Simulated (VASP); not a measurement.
# LaAs (P4/mmm) in VASP: further runs, part 5 of 7

VASP 6.6.1. Earlier steps stand in the parts before.

## Step 76: Equation of state, PBE, 26.56 Å³/atom

Contents of INCAR:

```
SYSTEM = LaAs
PREC = Accurate
ENCUT = 400
EDIFF = 1E-6
ISMEAR = 1
SIGMA = 0.2
LREAL = .FALSE.
LASPH = .TRUE.
NELM = 100
ALGO = Normal
ISIF = 2
LWAVE = .FALSE.
LCHARG = .FALSE.
GGA = PE
ADDGRID = .TRUE.
```

Contents of KPOINTS:

```
regular mesh
0
G
  11 11 12
  0 0 0
```

Contents of POSCAR:

```
LaAs
1.0
    3.9398090666      0.0000000000      0.0000000000
    0.0000000000      3.9398090666      0.0000000000
    0.0000000000      0.0000000000      3.4222708356
La As
1 1
Direct
    0.0000000000      0.0000000000      0.0000000000
    0.5000000000      0.5000000000      0.5000000000
```

Run with:

```
> cat potpaw_PBE.64/La/POTCAR potpaw_PBE.64/As/POTCAR > POTCAR
> mpirun -np 1 vasp_std > vasp.out
```

Wall time 65 s (1 thread of AMD EPYC 7R13 (Zen 3), shared host); peak memory 0.28 GiB.

These settings aren't checked as converged: the numbers below hold their error.

Results:

* Free energy: -11.9398 eV
* Pressure: -1.9 GPa
* Band gap on the k mesh: none (metal or under the smearing width)

## Step 77: Equation of state, PBE, 25.01 Å³/atom

Edit INCAR of step 76 so:

```diff
@@ -7,3 +7,3 @@
 LREAL = .FALSE.
-LASPH = .TRUE.
+LASPH = .FALSE.
 NELM = 100
@@ -14,2 +14,2 @@
 GGA = PE
-ADDGRID = .TRUE.
+ADDGRID = .FALSE.
```

KPOINTS is that of step 76.

Contents of POSCAR:

```
LaAs
1.0
    3.8617724370      0.0000000000      0.0000000000
    0.0000000000      3.8617724370      0.0000000000
    0.0000000000      0.0000000000      3.3544851949
La As
1 1
Direct
    0.0000000000      0.0000000000      0.0000000000
    0.5000000000      0.5000000000      0.5000000000
```

Run with:

```
> cat potpaw_PBE.64/La/POTCAR potpaw_PBE.64/As/POTCAR > POTCAR
> mpirun -np 1 vasp_std > vasp.out
```

It took 57 s on 1 thread of AMD EPYC 7R13 (Zen 3), shared host; peak memory 0.19 GiB.

These settings aren't checked as converged: the numbers below hold their error.

What came out:

* Free energy: -11.9392 eV
* Pressure: 2.1 GPa
* Band gap on the k mesh: none (metal or under the smearing width)

## Step 78: Equation of state, PBE, 26.56 Å³/atom

INCAR is that of step 77.

KPOINTS is that of step 77.

Contents of POSCAR:

```
LaAs
1.0
    3.9398090666      0.0000000000      0.0000000000
    0.0000000000      3.9398090666      0.0000000000
    0.0000000000      0.0000000000      3.4222708356
La As
1 1
Direct
    0.0000000000      0.0000000000      0.0000000000
    0.5000000000      0.5000000000      0.5000000000
```

Potentials or basis: VASP PAW PBE potentials, release 64 (La, As).

Run with:

```
> cat potpaw_PBE.64/La/POTCAR potpaw_PBE.64/As/POTCAR > POTCAR
> mpirun -np 1 vasp_std > vasp.out
```

Wall time 54 s (1 thread of AMD EPYC 7R13 (Zen 3), shared host); peak memory 0.2 GiB.

The run converged, but some of its settings lie outside the range that counts as converged, so its numbers aren't taken as properties of the crystal.

Results:

```
Free energy            : -11.9392 eV
Pressure               : -1.9 GPa
Band gap on the k mesh : none (metal or under the smearing width)
```

## Step 79: Equation of state, PBE, 25.01 Å³/atom

Contents of INCAR:

```
SYSTEM = LaAs
PREC = Normal
ENCUT = 400
EDIFF = 1E-4
ISMEAR = 1
SIGMA = 0.2
LREAL = Auto
LASPH = .TRUE.
NELM = 100
ALGO = Normal
ISIF = 2
LWAVE = .FALSE.
LCHARG = .FALSE.
GGA = PE
ADDGRID = .FALSE.
```

KPOINTS is that of step 78.

Contents of POSCAR:

```
LaAs
1.0
    3.8617724370      0.0000000000      0.0000000000
    0.0000000000      3.8617724370      0.0000000000
    0.0000000000      0.0000000000      3.3544851949
La As
1 1
Direct
    0.0000000000      0.0000000000      0.0000000000
    0.5000000000      0.5000000000      0.5000000000
```

Run with:

```
> cat potpaw_PBE.64/La/POTCAR potpaw_PBE.64/As/POTCAR > POTCAR
> mpirun -np 1 vasp_std > vasp.out
```

Wall time 31 s (1 thread of AMD EPYC 7R13 (Zen 3), shared host); peak memory 0.12 GiB.

The run converged, but some of its settings lie outside the range that counts as converged, so its numbers aren't taken as properties of the crystal.

Results:

| Item | Value |
| --- | --- |
| Free energy | -11.9399 eV |
| Pressure | 2.1 GPa |
| Band gap on the k mesh | none (metal or under the smearing width) |

## Step 80: Equation of state, PBE, 26.56 Å³/atom

INCAR is that of step 79.

KPOINTS is that of step 79.

Contents of POSCAR:

```
LaAs
1.0
    3.9398090666      0.0000000000      0.0000000000
    0.0000000000      3.9398090666      0.0000000000
    0.0000000000      0.0000000000      3.4222708356
La As
1 1
Direct
    0.0000000000      0.0000000000      0.0000000000
    0.5000000000      0.5000000000      0.5000000000
```

Run with:

```
> cat potpaw_PBE.64/La/POTCAR potpaw_PBE.64/As/POTCAR > POTCAR
> mpirun -np 1 vasp_std > vasp.out
```

It took 35 s on 1 thread of AMD EPYC 7R13 (Zen 3), shared host; peak memory 0.13 GiB.

These settings aren't checked as converged: the numbers below hold their error.

What came out:

| Quantity | Value |
| --- | --- |
| Free energy | -11.9403 eV |
| Pressure | -2.0 GPa |
| Band gap on the k mesh | none (metal or under the smearing width) |

## Step 81: Equation of state, PBE, 25.01 Å³/atom

Contents of INCAR:

```
SYSTEM = LaAs
PREC = Accurate
ENCUT = 600
EDIFF = 1E-6
ISMEAR = 1
SIGMA = 0.2
LREAL = .FALSE.
LASPH = .TRUE.
NELM = 100
ALGO = Normal
ISIF = 2
LWAVE = .FALSE.
LCHARG = .FALSE.
GGA = PE
ADDGRID = .FALSE.
```

Contents of KPOINTS:

```
regular mesh
0
G
  9 9 10
  0 0 0
```

Contents of POSCAR:

```
LaAs
1.0
    3.8617724370      0.0000000000      0.0000000000
    0.0000000000      3.8617724370      0.0000000000
    0.0000000000      0.0000000000      3.3544851949
La As
1 1
Direct
    0.0000000000      0.0000000000      0.0000000000
    0.5000000000      0.5000000000      0.5000000000
```

Potentials or basis: VASP PAW PBE potentials, release 64 (La, As).

Run with:

```
> cat potpaw_PBE.64/La/POTCAR potpaw_PBE.64/As/POTCAR > POTCAR
> mpirun -np 1 vasp_std > vasp.out
```

It took 68 s on 1 thread of AMD EPYC 7R13 (Zen 3), shared host; peak memory 0.23 GiB.

The run converged, but some of its settings lie outside the range that counts as converged, so its numbers aren't taken as properties of the crystal.

What came out:

| Item | Value |
| --- | --- |
| Free energy | -11.9347 eV |
| Pressure | 2.1 GPa |
| Band gap on the k mesh | none (metal or under the smearing width) |

## Step 82: Equation of state, PBE, 26.56 Å³/atom

INCAR is that of step 81.

KPOINTS is that of step 81.

Contents of POSCAR:

```
LaAs
1.0
    3.9398090666      0.0000000000      0.0000000000
    0.0000000000      3.9398090666      0.0000000000
    0.0000000000      0.0000000000      3.4222708356
La As
1 1
Direct
    0.0000000000      0.0000000000      0.0000000000
    0.5000000000      0.5000000000      0.5000000000
```

Run with:

```
> cat potpaw_PBE.64/La/POTCAR potpaw_PBE.64/As/POTCAR > POTCAR
> mpirun -np 1 vasp_std > vasp.out
```

Wall time 80 s (1 thread of AMD EPYC 7R13 (Zen 3), shared host); peak memory 0.23 GiB.

These settings aren't checked as converged: the numbers below hold their error.

What came out:

| Quantity | Value |
| --- | --- |
| Free energy | -11.9343 eV |
| Pressure | -1.9 GPa |
| Band gap on the k mesh | none (metal or under the smearing width) |

## Step 83: Equation of state, PBE, 25.01 Å³/atom

Edit INCAR of step 82 so:

```diff
@@ -2,3 +2,3 @@
 PREC = Accurate
-ENCUT = 600
+ENCUT = 350
 EDIFF = 1E-6
```

Contents of KPOINTS:

```
regular mesh
0
G
  12 12 14
  0 0 0
```

Contents of POSCAR:

```
LaAs
1.0
    3.8617724370      0.0000000000      0.0000000000
    0.0000000000      3.8617724370      0.0000000000
    0.0000000000      0.0000000000      3.3544851949
La As
1 1
Direct
    0.0000000000      0.0000000000      0.0000000000
    0.5000000000      0.5000000000      0.5000000000
```

Run with:

```
> cat potpaw_PBE.64/La/POTCAR potpaw_PBE.64/As/POTCAR > POTCAR
> mpirun -np 1 vasp_std > vasp.out
```

Wall time 65 s (1 thread of AMD EPYC 7R13 (Zen 3), shared host); peak memory 0.2 GiB.

The run converged, but some of its settings lie outside the range that counts as converged, so its numbers aren't taken as properties of the crystal.

What came out:

- Free energy: -11.9399 eV
- Pressure: 2.1 GPa
- Band gap on the k mesh: none (metal or under the smearing width)

## Step 84: Equation of state, PBE, 26.56 Å³/atom

INCAR is that of step 83.

KPOINTS is that of step 83.

Contents of POSCAR:

```
LaAs
1.0
    3.9398090666      0.0000000000      0.0000000000
    0.0000000000      3.9398090666      0.0000000000
    0.0000000000      0.0000000000      3.4222708356
La As
1 1
Direct
    0.0000000000      0.0000000000      0.0000000000
    0.5000000000      0.5000000000      0.5000000000
```

Potentials or basis: VASP PAW PBE potentials, release 64 (La, As).

Run with:

```
> cat potpaw_PBE.64/La/POTCAR potpaw_PBE.64/As/POTCAR > POTCAR
> mpirun -np 1 vasp_std > vasp.out
```

Wall time 76 s (1 thread of AMD EPYC 7R13 (Zen 3), shared host); peak memory 0.21 GiB.

The run converged, but some of its settings lie outside the range that counts as converged, so its numbers aren't taken as properties of the crystal.

What came out:

| Item | Value |
| --- | --- |
| Free energy | -11.9407 eV |
| Pressure | -1.9 GPa |
| Band gap on the k mesh | none (metal or under the smearing width) |

## Step 85: Equation of state, PBE, 25.01 Å³/atom

Edit INCAR of step 84 so:

```diff
@@ -2,3 +2,3 @@
 PREC = Accurate
-ENCUT = 350
+ENCUT = 400
 EDIFF = 1E-6
```

KPOINTS is that of step 84.

Contents of POSCAR:

```
LaAs
1.0
    3.8617724370      0.0000000000      0.0000000000
    0.0000000000      3.8617724370      0.0000000000
    0.0000000000      0.0000000000      3.3544851949
La As
1 1
Direct
    0.0000000000      0.0000000000      0.0000000000
    0.5000000000      0.5000000000      0.5000000000
```

Run with:

```
> cat potpaw_PBE.64/La/POTCAR potpaw_PBE.64/As/POTCAR > POTCAR
> mpirun -np 1 vasp_std > vasp.out
```

Wall time 91 s (1 thread of AMD EPYC 7R13 (Zen 3), shared host); peak memory 0.23 GiB.

The run converged, but some of its settings lie outside the range that counts as converged, so its numbers aren't taken as properties of the crystal.

What came out:

| Property | Result |
| --- | --- |
| Free energy | -11.9417 eV |
| Pressure | 2.1 GPa |
| Band gap on the k mesh | none (metal or under the smearing width) |

## Step 86: Equation of state, PBE, 26.56 Å³/atom

INCAR is that of step 85.

KPOINTS is that of step 85.

Contents of POSCAR:

```
LaAs
1.0
    3.9398090666      0.0000000000      0.0000000000
    0.0000000000      3.9398090666      0.0000000000
    0.0000000000      0.0000000000      3.4222708356
La As
1 1
Direct
    0.0000000000      0.0000000000      0.0000000000
    0.5000000000      0.5000000000      0.5000000000
```

Run with:

```
> cat potpaw_PBE.64/La/POTCAR potpaw_PBE.64/As/POTCAR > POTCAR
> mpirun -np 1 vasp_std > vasp.out
```

It took 96 s on 1 thread of AMD EPYC 7R13 (Zen 3), shared host; peak memory 0.24 GiB.

The run converged, but some of its settings lie outside the range that counts as converged, so its numbers aren't taken as properties of the crystal.

Results:

| Quantity | Value |
| --- | --- |
| Free energy | -11.9423 eV |
| Pressure | -1.9 GPa |
| Band gap on the k mesh | none (metal or under the smearing width) |

## Step 87: Equation of state, PBE, 25.01 Å³/atom

Edit INCAR of step 86 so:

```diff
@@ -2,3 +2,3 @@
 PREC = Accurate
-ENCUT = 400
+ENCUT = 500
 EDIFF = 1E-6
```

Contents of KPOINTS:

```
regular mesh
0
G
  11 11 12
  0 0 0
```

Contents of POSCAR:

```
LaAs
1.0
    3.8617724370      0.0000000000      0.0000000000
    0.0000000000      3.8617724370      0.0000000000
    0.0000000000      0.0000000000      3.3544851949
La As
1 1
Direct
    0.0000000000      0.0000000000      0.0000000000
    0.5000000000      0.5000000000      0.5000000000
```

Potentials or basis: VASP PAW PBE potentials, release 64 (La, As).

Run with:

```
> cat potpaw_PBE.64/La/POTCAR potpaw_PBE.64/As/POTCAR > POTCAR
> mpirun -np 1 vasp_std > vasp.out
```

It took 68 s on 1 thread of AMD EPYC 7R13 (Zen 3), shared host; peak memory 0.23 GiB.

These settings aren't checked as converged: the numbers below hold their error.

Results:

* Free energy: -11.9407 eV
* Pressure: 2.1 GPa
* Band gap on the k mesh: none (metal or under the smearing width)

## Step 88: Equation of state, PBE, 26.56 Å³/atom

INCAR is that of step 87.

KPOINTS is that of step 87.

Contents of POSCAR:

```
LaAs
1.0
    3.9398090666      0.0000000000      0.0000000000
    0.0000000000      3.9398090666      0.0000000000
    0.0000000000      0.0000000000      3.4222708356
La As
1 1
Direct
    0.0000000000      0.0000000000      0.0000000000
    0.5000000000      0.5000000000      0.5000000000
```

Run with:

```
> cat potpaw_PBE.64/La/POTCAR potpaw_PBE.64/As/POTCAR > POTCAR
> mpirun -np 1 vasp_std > vasp.out
```

Wall time 80 s (1 thread of AMD EPYC 7R13 (Zen 3), shared host); peak memory 0.25 GiB.

These settings aren't checked as converged: the numbers below hold their error.

What came out:

```
Free energy            : -11.9405 eV
Pressure               : -1.9 GPa
Band gap on the k mesh : none (metal or under the smearing width)
```

## Step 89: Equation of state, PBE, 25.01 Å³/atom

Edit INCAR of step 88 so:

```diff
@@ -2,3 +2,3 @@
 PREC = Accurate
-ENCUT = 500
+ENCUT = 300
 EDIFF = 1E-6
```

Contents of KPOINTS:

```
regular mesh
0
G
  15 15 17
  0 0 0
```

Contents of POSCAR:

```
LaAs
1.0
    3.8617724370      0.0000000000      0.0000000000
    0.0000000000      3.8617724370      0.0000000000
    0.0000000000      0.0000000000      3.3544851949
La As
1 1
Direct
    0.0000000000      0.0000000000      0.0000000000
    0.5000000000      0.5000000000      0.5000000000
```

Run with:

```
> cat potpaw_PBE.64/La/POTCAR potpaw_PBE.64/As/POTCAR > POTCAR
> mpirun -np 1 vasp_std > vasp.out
```

Run time: 91 s. Hardware: 1 thread of AMD EPYC 7R13 (Zen 3), shared host; peak memory 0.22 GiB.

These settings aren't checked as converged: the numbers below hold their error.

Results:

* Free energy: -11.9351 eV
* Pressure: 2.0 GPa
* Band gap on the k mesh: none (metal or under the smearing width)

## Step 90: Equation of state, PBE, 26.56 Å³/atom

INCAR is that of step 89.

KPOINTS is that of step 89.

Contents of POSCAR:

```
LaAs
1.0
    3.9398090666      0.0000000000      0.0000000000
    0.0000000000      3.9398090666      0.0000000000
    0.0000000000      0.0000000000      3.4222708356
La As
1 1
Direct
    0.0000000000      0.0000000000      0.0000000000
    0.5000000000      0.5000000000      0.5000000000
```

Potentials or basis: VASP PAW PBE potentials, release 64 (La, As).

Run with:

```
> cat potpaw_PBE.64/La/POTCAR potpaw_PBE.64/As/POTCAR > POTCAR
> mpirun -np 1 vasp_std > vasp.out
```

Run time: 74 s. Hardware: 1 thread of AMD EPYC 7R13 (Zen 3), shared host; peak memory 0.22 GiB.

The run converged, but some of its settings lie outside the range that counts as converged, so its numbers aren't taken as properties of the crystal.

Results:

| Item | Value |
| --- | --- |
| Free energy | -11.9357 eV |
| Pressure | -2.0 GPa |
| Band gap on the k mesh | none (metal or under the smearing width) |

## Step 91: Equation of state, PBE, 25.01 Å³/atom

Edit INCAR of step 90 so:

```diff
@@ -2,3 +2,3 @@
 PREC = Accurate
-ENCUT = 300
+ENCUT = 600
 EDIFF = 1E-6
```

Contents of KPOINTS:

```
regular mesh
0
G
  11 11 12
  0 0 0
```

Contents of POSCAR:

```
LaAs
1.0
    3.8617724370      0.0000000000      0.0000000000
    0.0000000000      3.8617724370      0.0000000000
    0.0000000000      0.0000000000      3.3544851949
La As
1 1
Direct
    0.0000000000      0.0000000000      0.0000000000
    0.5000000000      0.5000000000      0.5000000000
```

Run with:

```
> cat potpaw_PBE.64/La/POTCAR potpaw_PBE.64/As/POTCAR > POTCAR
> mpirun -np 1 vasp_std > vasp.out
```

It took 1.8 min on 1 thread of AMD EPYC 7R13 (Zen 3), shared host; peak memory 0.28 GiB.

The run converged, but some of its settings lie outside the range that counts as converged, so its numbers aren't taken as properties of the crystal.

Results:

```yaml
Free_energy: -11.9414 eV
Pressure: 2.1 GPa
Band_gap_on_the_k_mesh: none (metal or under the smearing width)
```

## Step 92: Equation of state, PBE, 26.56 Å³/atom

INCAR is that of step 91.

KPOINTS is that of step 91.

Contents of POSCAR:

```
LaAs
1.0
    3.9398090666      0.0000000000      0.0000000000
    0.0000000000      3.9398090666      0.0000000000
    0.0000000000      0.0000000000      3.4222708356
La As
1 1
Direct
    0.0000000000      0.0000000000      0.0000000000
    0.5000000000      0.5000000000      0.5000000000
```

Run with:

```
> cat potpaw_PBE.64/La/POTCAR potpaw_PBE.64/As/POTCAR > POTCAR
> mpirun -np 1 vasp_std > vasp.out
```

Run time: 1.9 min. Hardware: 1 thread of AMD EPYC 7R13 (Zen 3), shared host; peak memory 0.29 GiB.

These settings aren't checked as converged: the numbers below hold their error.

What came out:

```yaml
Free_energy: -11.9411 eV
Pressure: -1.9 GPa
Band_gap_on_the_k_mesh: none (metal or under the smearing width)
```

## Step 93: Equation of state, PBE, 25.01 Å³/atom

Edit INCAR of step 92 so:

```diff
@@ -2,3 +2,3 @@
 PREC = Accurate
-ENCUT = 600
+ENCUT = 500
 EDIFF = 1E-6
```

Contents of KPOINTS:

```
regular mesh
0
G
  12 12 14
  0 0 0
```

Contents of POSCAR:

```
LaAs
1.0
    3.8617724370      0.0000000000      0.0000000000
    0.0000000000      3.8617724370      0.0000000000
    0.0000000000      0.0000000000      3.3544851949
La As
1 1
Direct
    0.0000000000      0.0000000000      0.0000000000
    0.5000000000      0.5000000000      0.5000000000
```

Potentials or basis: VASP PAW PBE potentials, release 64 (La, As).

Run with:

```
> cat potpaw_PBE.64/La/POTCAR potpaw_PBE.64/As/POTCAR > POTCAR
> mpirun -np 1 vasp_std > vasp.out
```

It took 1.7 min on 1 thread of AMD EPYC 7R13 (Zen 3), shared host; peak memory 0.28 GiB.

These settings aren't checked as converged: the numbers below hold their error.

Results:

```yaml
Free_energy: -11.9424 eV
Pressure: 2.2 GPa
Band_gap_on_the_k_mesh: none (metal or under the smearing width)
```

## Step 94: Equation of state, PBE, 26.56 Å³/atom

INCAR is that of step 93.

KPOINTS is that of step 93.

Contents of POSCAR:

```
LaAs
1.0
    3.9398090666      0.0000000000      0.0000000000
    0.0000000000      3.9398090666      0.0000000000
    0.0000000000      0.0000000000      3.4222708356
La As
1 1
Direct
    0.0000000000      0.0000000000      0.0000000000
    0.5000000000      0.5000000000      0.5000000000
```

Run with:

```
> cat potpaw_PBE.64/La/POTCAR potpaw_PBE.64/As/POTCAR > POTCAR
> mpirun -np 1 vasp_std > vasp.out
```

Run time: 2.3 min. Hardware: 1 thread of AMD EPYC 7R13 (Zen 3), shared host; peak memory 0.31 GiB.

The run converged, but some of its settings lie outside the range that counts as converged, so its numbers aren't taken as properties of the crystal.

Results:

```
Free energy            : -11.9431 eV
Pressure               : -1.9 GPa
Band gap on the k mesh : none (metal or under the smearing width)
```

## Step 95: Equation of state, PBE, 25.01 Å³/atom

Edit INCAR of step 94 so:

```diff
@@ -5,3 +5,3 @@
 ISMEAR = 1
-SIGMA = 0.2
+SIGMA = 0.1
 LREAL = .FALSE.
```

KPOINTS is that of step 94.

Contents of POSCAR:

```
LaAs
1.0
    3.8617724370      0.0000000000      0.0000000000
    0.0000000000      3.8617724370      0.0000000000
    0.0000000000      0.0000000000      3.3544851949
La As
1 1
Direct
    0.0000000000      0.0000000000      0.0000000000
    0.5000000000      0.5000000000      0.5000000000
```

Run with:

```
> cat potpaw_PBE.64/La/POTCAR potpaw_PBE.64/As/POTCAR > POTCAR
> mpirun -np 1 vasp_std > vasp.out
```

It took 1.9 min on 1 thread of AMD EPYC 7R13 (Zen 3), shared host; peak memory 0.28 GiB.

These settings aren't checked as converged: the numbers below hold their error.

What came out:

```yaml
Free_energy: -11.9424 eV
Pressure: 2.1 GPa
Band_gap_on_the_k_mesh: none (metal or under the smearing width)
```

## Step 96: Equation of state, PBE, 26.56 Å³/atom

INCAR is that of step 95.

KPOINTS is that of step 95.

Contents of POSCAR:

```
LaAs
1.0
    3.9398090666      0.0000000000      0.0000000000
    0.0000000000      3.9398090666      0.0000000000
    0.0000000000      0.0000000000      3.4222708356
La As
1 1
Direct
    0.0000000000      0.0000000000      0.0000000000
    0.5000000000      0.5000000000      0.5000000000
```

Potentials or basis: VASP PAW PBE potentials, release 64 (La, As).

Run with:

```
> cat potpaw_PBE.64/La/POTCAR potpaw_PBE.64/As/POTCAR > POTCAR
> mpirun -np 1 vasp_std > vasp.out
```

Wall time 2.3 min (1 thread of AMD EPYC 7R13 (Zen 3), shared host); peak memory 0.31 GiB.

These settings aren't checked as converged: the numbers below hold their error.

What came out:

```
Free energy            : -11.9430 eV
Pressure               : -1.9 GPa
Band gap on the k mesh : none (metal or under the smearing width)
```

## Step 97: Equation of state, PBE, 25.01 Å³/atom

Edit INCAR of step 96 so:

```diff
@@ -2,6 +2,6 @@
 PREC = Accurate
-ENCUT = 500
+ENCUT = 350
 EDIFF = 1E-6
 ISMEAR = 1
-SIGMA = 0.1
+SIGMA = 0.2
 LREAL = .FALSE.
```

Contents of KPOINTS:

```
regular mesh
0
G
  15 15 17
  0 0 0
```

Contents of POSCAR:

```
LaAs
1.0
    3.8617724370      0.0000000000      0.0000000000
    0.0000000000      3.8617724370      0.0000000000
    0.0000000000      0.0000000000      3.3544851949
La As
1 1
Direct
    0.0000000000      0.0000000000      0.0000000000
    0.5000000000      0.5000000000      0.5000000000
```

Run with:

```
> cat potpaw_PBE.64/La/POTCAR potpaw_PBE.64/As/POTCAR > POTCAR
> mpirun -np 1 vasp_std > vasp.out
```

Wall time 75 s (1 thread of AMD EPYC 7R13 (Zen 3), shared host); peak memory 0.24 GiB.

These settings aren't checked as converged: the numbers below hold their error.

Results:

| Quantity | Value |
| --- | --- |
| Free energy | -11.9378 eV |
| Pressure | 2.1 GPa |
| Band gap on the k mesh | none (metal or under the smearing width) |

(Continued in part 6 of 7.)
